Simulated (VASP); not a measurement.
Here is a VASP 6.6.1 calculation.

INCAR

```
SYSTEM = K3I4O12
  ALGO = Fast
  EDIFF = 1E-8
  ENCUT = 520
  GGA = PE
  ISIF = 2
  ISMEAR = -1
  LASPH = .TRUE.
  LCHARG = .FALSE.
  LEFG = .TRUE.
  LREAL = Auto
  LWAVE = .FALSE.
  NBANDS = 78
  NELECT = 128.0
  NELM = 100
  PREC = Accurate
  SIGMA = 0.01
```

The input KPOINTS:

```
k-points
0
G
  3 3 3
  0 0 0
```

POSCAR

```
K3I4O12
1.0
   -6.3396000000     -3.6601697666      2.6414000000
    6.3396000000     -3.6601697666      2.6414000000
    0.0000000000      7.3203395332      2.6414000000
K I O
3 4 12
Direct
    0.5093000000      0.5093000000      0.0093000000
    0.5093000000      0.0093000000      0.5093000000
    0.0093000000      0.5093000000      0.5093000000
    0.5000000000      0.5000000000      0.5000000000
    0.0000000000      0.0000000000      0.5000000000
    0.0000000000      0.5000000000      0.0000000000
    0.5000000000      0.0000000000      0.0000000000
    0.3257000000      0.5442000000      0.3257000000
    0.8257000000      0.0442000000      0.3257000000
    0.8257000000      0.5442000000      0.8257000000
    0.3257000000      0.0442000000      0.8257000000
    0.3257000000      0.3257000000      0.5442000000
    0.8257000000      0.8257000000      0.5442000000
    0.8257000000      0.3257000000      0.0442000000
    0.3257000000      0.8257000000      0.0442000000
    0.5442000000      0.3257000000      0.3257000000
    0.0442000000      0.8257000000      0.3257000000
    0.0442000000      0.3257000000      0.8257000000
    0.5442000000      0.8257000000      0.8257000000
```

Potentials or basis: VASP PAW PBE potentials, release 64 (K_sv, I, O).

Command:

```bash
$ cat potpaw_PBE.64/K_sv/POTCAR potpaw_PBE.64/I/POTCAR potpaw_PBE.64/O/POTCAR > POTCAR
$ mpirun -np 1 vasp_std > vasp.out
```

(1) Estimate the largest force.

(2) What does it give for the band gap on the k mesh?

## Answers

(1) 2.658 eV/Å.

(2) 3.34 eV, direct.

Caveat: the cell carries a net charge on a neutralising background, which shifts energy and pressure; the cell is charged against a uniform background, so pressure and absolute levels hang on convention; spin-orbit coupling is left out, which moves the levels of the heavy elements.

Time and hardware: the VASP run behind this (19 atoms in its input) took 9.7 min (wall time) on one MPI rank of Intel Xeon 6975P-C (Granite Rapids). The host was shared with other jobs, which can slow a run.
